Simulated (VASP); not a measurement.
# BiPd (P6_3/mmc) in VASP: notebook

Runs on BiPd. Level: PBEsol. Tasks: single point.

Everything below comes from runs of VASP 6.6.1. Logs are shortened: lines on timing, memory, paths and dates and some standing lists are left out, and cuts for length are marked.

### 1 The cell of the first run

Symmetry: P6_3/mmc, No. 194, hexagonal system. Conventional cell: a = 4.230 Å, b = 4.230 Å, c = 5.690 Å, α = 90.00°, β = 90.00°, γ = 120.00°. Bi (site symmetry -6m2) has 6 Pd at 2.83 Å and 6 Bi at 3.75 Å within 3.8 Å. Pd (site symmetry -3m) has 6 Bi at 2.83 Å and 2 Pd at 2.85 Å within 3.7 Å.

### 2 Single point, PBEsol

File INCAR:

```
SYSTEM = BiPd
PREC = Accurate ; ENCUT = 520
EDIFF = 1E-6 ; ISMEAR = 1
SIGMA = 0.05 ; LREAL = .FALSE.
LASPH = .TRUE. ; NELM = 60
ALGO = Normal ; ISIF = 2
LWAVE = .FALSE. ; LCHARG = .TRUE.
GGA = PS ; LELF = .TRUE.
LVHAR = .TRUE. ; NBANDS = 33
```

File KPOINTS:

```
regular mesh
0
G
  6 6 4
  0 0 0
```

File POSCAR:

```
BiPd
1.0
    4.2300000000      0.0000000000      0.0000000000
   -2.1150000000      3.6632870000      0.0000000000
    0.0000000000      0.0000000000      5.6900000000
Bi Pd
2 2
Direct
    0.3333333333      0.6666666667      0.2500000000
    0.6666666667      0.3333333333      0.7500000000
    0.0000000000      0.0000000000      0.0000000000
    0.0000000000      0.0000000000      0.5000000000
```

Potentials or basis: VASP PAW PBE potentials, release 64 (Bi_d, Pd).

Started as:

```sh
cat potpaw_PBE.64/Bi_d/POTCAR potpaw_PBE.64/Pd/POTCAR > POTCAR
mpirun -np 1 vasp_std > vasp.out
```

OUTCAR:

```text
SYSTEM = BiPd
   PREC = Accurate
   ENCUT = 520
   EDIFF = 1E-6
   ISMEAR = 1
   LREAL = .FALSE.
   LASPH = .TRUE.
   NELM = 60
   ISIF = 2
   GGA = PS

 ion  position               nearest neighbor table
   1  0.333  0.667  0.250-   3 2.83   4 2.83   3 2.83   4 2.83   3 2.83   4 2.83   2 3.75   2 3.75
                             2 3.75   2 3.75   2 3.75   2 3.75
   2  0.667  0.333  0.750-   3 2.83   4 2.83   3 2.83   4 2.83   3 2.83   4 2.83   1 3.75   1 3.75
                             1 3.75   1 3.75   1 3.75   1 3.75
   3  0.000  0.000  0.000-   1 2.83   2 2.83   2 2.83   1 2.83   2 2.83   1 2.83   4 2.85   4 2.85

   4  0.000  0.000  0.500-   1 2.83   2 2.83   2 2.83   1 2.83   2 2.83   1 2.83   3 2.85   3 2.85

  LATTYP: Found a hexagonal cell.
 ALAT       =     4.2300000000
 C/A-ratio  =     1.3451536643

  Lattice vectors:

 A1 = (   4.2300000000,   0.0000000000,   0.0000000000)
 A2 = (  -2.1150000000,   3.6632870000,   0.0000000000)
 A3 = (   0.0000000000,   0.0000000000,   5.6900000000)

Analysis of symmetry for initial positions (statically):
=====================================================================
 Subroutine PRICEL returns:
 Original cell was already a primitive cell.

 Routine SETGRP: Setting up the symmetry group for a
 hexagonal supercell.

 Subroutine GETGRP returns: Found 24 space group operations
 (whereof 12 operations were pure point group operations)
 out of a pool of 24 trial point group operations.

The static configuration has the point symmetry D_3d.
 The point group associated with its full space group is D_6h.

Analysis of symmetry for dynamics (positions and initial velocities):
=====================================================================
 Subroutine PRICEL returns:
 Original cell was already a primitive cell.

 Routine SETGRP: Setting up the symmetry group for a
 hexagonal supercell.

 Subroutine GETGRP returns: Found 24 space group operations
 (whereof 12 operations were pure point group operations)
 out of a pool of 24 trial point group operations.

The dynamic configuration has the point symmetry D_3d.
 The point group associated with its full space group is D_6h.

 Subroutine INISYM returns: Found 24 space group operations
 (whereof 12 operations are pure point group operations),
 and found     1 'primitive' translations

----------------------------------------------------------------------------------------

                                     Primitive cell

  volume of cell :      88.1706

  direct lattice vectors                    reciprocal lattice vectors
     4.230000000  0.000000000  0.000000000     0.236406619  0.136489442  0.000000000
    -2.115000000  3.663287000  0.000000000     0.000000000  0.272978885  0.000000000
     0.000000000  0.000000000  5.690000000     0.000000000  0.000000000  0.175746924

  length of vectors
     4.230000000  4.229999603  5.690000000     0.272978859  0.272978885  0.175746924

  position of ions in fractional coordinates (direct lattice)
     0.333333333  0.666666667  0.250000000
     0.666666667  0.333333333  0.750000000
     0.000000000  0.000000000  0.000000000
     0.000000000  0.000000000  0.500000000

  ion indices of the primitive-cell ions
   primitive index   ion index
                 1           1
                 2           2
                 3           3
                 4           4

----------------------------------------------------------------------------------------

 KPOINTS: regular mesh

Automatic generation of k-mesh.
 Grid dimensions read from file:
 generate k-points for:    6    6    4

 Generating k-lattice:

  Cartesian coordinates                     Fractional coordinates (reciprocal lattice)
     0.039401103  0.022748240  0.000000000     0.166666667 -0.000000000  0.000000000
     0.000000000  0.045496481  0.000000000     0.000000000  0.166666667  0.000000000
     0.000000000  0.000000000  0.043936731     0.000000000  0.000000000  0.250000000

  Length of vectors
     0.045496477  0.045496481  0.043936731

  Shift w.r.t. Gamma in fractional coordinates (k-lattice)
     0.000000000  0.000000000  0.000000000

 Subroutine IBZKPT returns following result:
 ===========================================

 Found     21 irreducible k-points:

 Following reciprocal coordinates:
            Coordinates               Weight
  0.000000  0.000000  0.000000      1.000000
  0.166667 -0.000000  0.000000      6.000000
  0.333333  0.000000  0.000000      6.000000
  0.500000  0.000000  0.000000      3.000000
  0.166667  0.166667  0.000000      6.000000
  0.333333  0.166667  0.000000     12.000000
[... 13 lines left out ...]
  0.333333  0.166667  0.500000     12.000000
  0.333333  0.333333  0.500000      2.000000
   k-points           NKPTS =     21   k-points in BZ     NKDIM =     21   number of bands    NBANDS=     33
   number of dos      NEDOS =    301   number of ions     NIONS =      4
   total plane-waves  NPLWV =  43008
   dimension x,y,z NGX =    32 NGY =   32 NGZ =   42
   dimension x,y,z NGXF=    64 NGYF=   64 NGZF=   84
   ions per type =               2   2
   NGX,Y,Z   is equivalent  to a cutoff of  12.58, 12.58, 12.27 a.u.
   NGXF,Y,Z  is equivalent  to a cutoff of  25.15, 25.15, 24.54 a.u.
 SYSTEM =  BiPd
   PREC   = accura    normal or accurate (medium, high low for compatibility)
   ISTART =      0    job   : 0-new  1-cont  2-samecut
   ICHARG =      2    charge: 1-file 2-atom 10-const
   ISPIN  =      1    spin polarized calculation?
   LNONCOLLINEAR =      F non collinear calculations
   LSORBIT =      F    spin-orbit coupling
   LASPH  =      T    aspherical Exc in radial PAW
   ENCUT  =  520.0 eV  38.22 Ry    6.18 a.u.   7.86  7.86 10.58*2*pi/ulx,y,z
   NELM   =     60;   NELMIN=  2; NELMDL= -5     # of ELM steps
   EDIFF  = 0.1E-05   stopping-criterion for ELM
   LREAL  =      F    real-space projection
   EDIFFG = 0.1E-04   stopping-criterion for IOM
   NSW    =      0    number of steps for IOM
   IBRION =     -1    ionic relax: 0-MD 1-quasi-New 2-CG
   NFREE  =      0    steps in history (QN), initial steepest desc. (CG)
   ISIF   =      2    stress and relaxation
   ISYM   =      2    0-nonsym 1-usesym 2-fastsym
   POTIM  = 0.5000    time-step for ionic-motion
   TEBEG  =    0.0;   TEEND  =   0.0 temperature during run
   PSTRESS=    0.0 pullay stress
   NELECT =      50.0000    total number of electrons
   NUPDOWN=      -1.0000    fix difference up-down
   EMIN   =  10.00;   EMAX   =-10.00  energy-range for DOS
   EFERMI =   0.00;   METHOD = LEGACY
   ISMEAR =     1;   SIGMA  =   0.05  broadening in eV -4-tet -1-fermi 0-gaus
   EFERMI_NEDOS =   21; number of points for ismear=-14 and -15
   IALGO  =     38    algorithm
   IMIX   =      4    mixing-type and parameters
     AMIX     =   0.40;   BMIX     =  1.00
     AMIX_MAG =   1.60;   BMIX_MAG =  1.00
  volume/ion in A,a.u.               =      22.04       148.75
  Fermi-wavevector in a.u.,A,eV,Ry     =   1.355055  2.560683 24.982670  1.836174
  Thomas-Fermi vector in A             =   2.482175
   LORBIT       =      0    0 simple, 1 ext, 2 COOP (PROOUT), +10 PAW based schemes
   GGA     = PS    functional components
   LHFCALC =     F    Hartree Fock is set to
   AEXX    =    0.0000 exact exchange contribution
   IVDW    =     0    specifies the selected vdW correction
   LEPSILON=     F    determine dielectric tensor
   LRPA    =     F    only Hartree local field effects (RPA)
 non-spin polarized calculation
 Methfessel and Paxton  Order N= 1 SIGMA  =   0.05
  energy-cutoff  :      520.00
  volume of cell :       88.17
 maximum number of plane-waves:      2388
 NGX is ok and might be reduce to    32
   NGX = 15   NGY = 15   NGZ = 21

 number of electron      49.9999998 magnetization

 Free energy of the ion-electron system (eV)
  ---------------------------------------------------
  ext. energy  EPLUGINS =         0.00000000
  ---------------------------------------------------
  free energy    TOTEN  =       -21.81819974 eV

  energy without entropy =      -21.81885402  energy(sigma->0) =      -21.81841783

 E-fermi :   8.8022     XC(G=0): -11.5168

 val. band max:        8.7648019385   @ k =   0.1667  -0.0000   0.0000
 cond. band min:       8.8383714619   @ k =   0.3333   0.1667   0.0000
 fundamental gap:      0.0735695233
 Fermi energy:         8.8021601431

 k-point     1 :       0.0000    0.0000    0.0000
  band No.  band energies     occupation
      1     -13.9075      2.00000
      2     -13.9075      2.00000
      3     -13.8716      2.00000
      4     -13.8716      2.00000
      5     -13.8636      2.00000
      6     -13.8636      2.00000
[... 25 lines left out ...]
     32      15.1668      0.00000
     33      17.0286      0.00000

 k-point     2 :       0.1667   -0.0000    0.0000
  band No.  band energies     occupation
      1     -13.9073      2.00000
      2     -13.9018      2.00000
      3     -13.8781      2.00000
      4     -13.8692      2.00000
      5     -13.8655      2.00000
      6     -13.8584      2.00000
[... 25 lines left out ...]
     32      15.5548      0.00000
     33      16.2011      0.00000

 k-point     3 :       0.3333    0.0000    0.0000
  band No.  band energies     occupation
      1     -13.9068      2.00000
      2     -13.8979      2.00000
      3     -13.8909      2.00000
      4     -13.8653      2.00000
      5     -13.8532      2.00000
      6     -13.8481      2.00000
[... 25 lines left out ...]
     32      15.3444      0.00000
     33      17.2850      0.00000

 k-point     4 :       0.5000    0.0000    0.0000
  band No.  band energies     occupation
      1     -13.9066      2.00000
      2     -13.9019      2.00000
      3     -13.8972      2.00000
      4     -13.8605      2.00000
      5     -13.8470      2.00000
      6     -13.8453      2.00000
[... 565 lines left out ...]
     32      15.5362      0.00000
     33      17.4750      0.00000

 k-point    20 :       0.3333    0.1667    0.5000
  band No.  band energies     occupation
      1     -13.8908      2.00000
      2     -13.8908      2.00000
      3     -13.8752      2.00000
      4     -13.8752      2.00000
      5     -13.8626      2.00000
      6     -13.8626      2.00000
[... 25 lines left out ...]
     32      16.4869      0.00000
     33      17.6154      0.00000

 k-point    21 :       0.3333    0.3333    0.5000
  band No.  band energies     occupation
      1     -13.8885      2.00000
      2     -13.8885      2.00000
      3     -13.8721      2.00000
      4     -13.8721      2.00000
      5     -13.8552      2.00000
      6     -13.8552      2.00000
[... 25 lines left out ...]
     32      16.0555      0.00000
     33      17.9331      0.00000

------------------------ aborting loop because EDIFF is reached ----------------------------------------

  FORCE on cell =-STRESS in cart. coord.  units (eV):
  Direction    XX          YY          ZZ          XY          YZ          ZX
  --------------------------------------------------------------------------------------
  -------------------------------------------------------------------------------------
  Total        0.4160172      0.4160171     -0.0433476      0.0000000      0.0000000     -0.0000000
  in kB        7.5595905      7.5595886     -0.7876838      0.0000000      0.0000000     -0.0000000
  external PRESSURE =       4.7771651 kB  Pullay stress =       0.0000000 kB

 VOLUME and BASIS-vectors are now :
 -----------------------------------------------------------------------------
  energy-cutoff  :      520.00
  volume of cell :       88.17
      direct lattice vectors                 reciprocal lattice vectors
     4.230000000  0.000000000  0.000000000     0.236406619  0.136489442  0.000000000
    -2.115000000  3.663287000  0.000000000     0.000000000  0.272978885  0.000000000
     0.000000000  0.000000000  5.690000000     0.000000000  0.000000000  0.175746924

 POSITION                                       TOTAL-FORCE (eV/Angst)
 -----------------------------------------------------------------------------------
     -0.00000      2.44219      1.42250        -0.000000     -0.000000      0.000000
      2.11500      1.22110      4.26750         0.000000     -0.000000     -0.000000
      0.00000      0.00000      0.00000         0.000000      0.000000     -0.000000
      0.00000      0.00000      2.84500         0.000000      0.000000     -0.000000
 -----------------------------------------------------------------------------------
    total drift:                               -0.000000      0.000000      0.000000

  FREE ENERGIE OF THE ION-ELECTRON SYSTEM (eV)
  ---------------------------------------------------
  free  energy   TOTEN  =       -21.8181997424 eV

  energy  without entropy=      -21.8188540158  energy(sigma->0) =      -21.81841783
```

It took 70 s on 1 thread of Intel Xeon 8259CL, shared host; peak memory 0.22 GiB.

What came out:

```
Free energy            : -21.8182 eV
Pressure               : 0.5 GPa
Band gap on the k mesh : zero (bands 25 and 26 overlap by 3.98 eV)
```

Stress tensor (GPa, compression positive):
```
 0.76  0.00  0.00
 0.00  0.76  0.00
 0.00  0.00 -0.08
```

Caveat: the PAW data sets were made with another functional, which shifts forces and pressure a little; spin-orbit coupling is left out, which moves the levels of the heavy elements.

(Part 1 of 2 ends here.)

The gap in the log of VASP goes by the Fermi energy; the results here count the filled bands.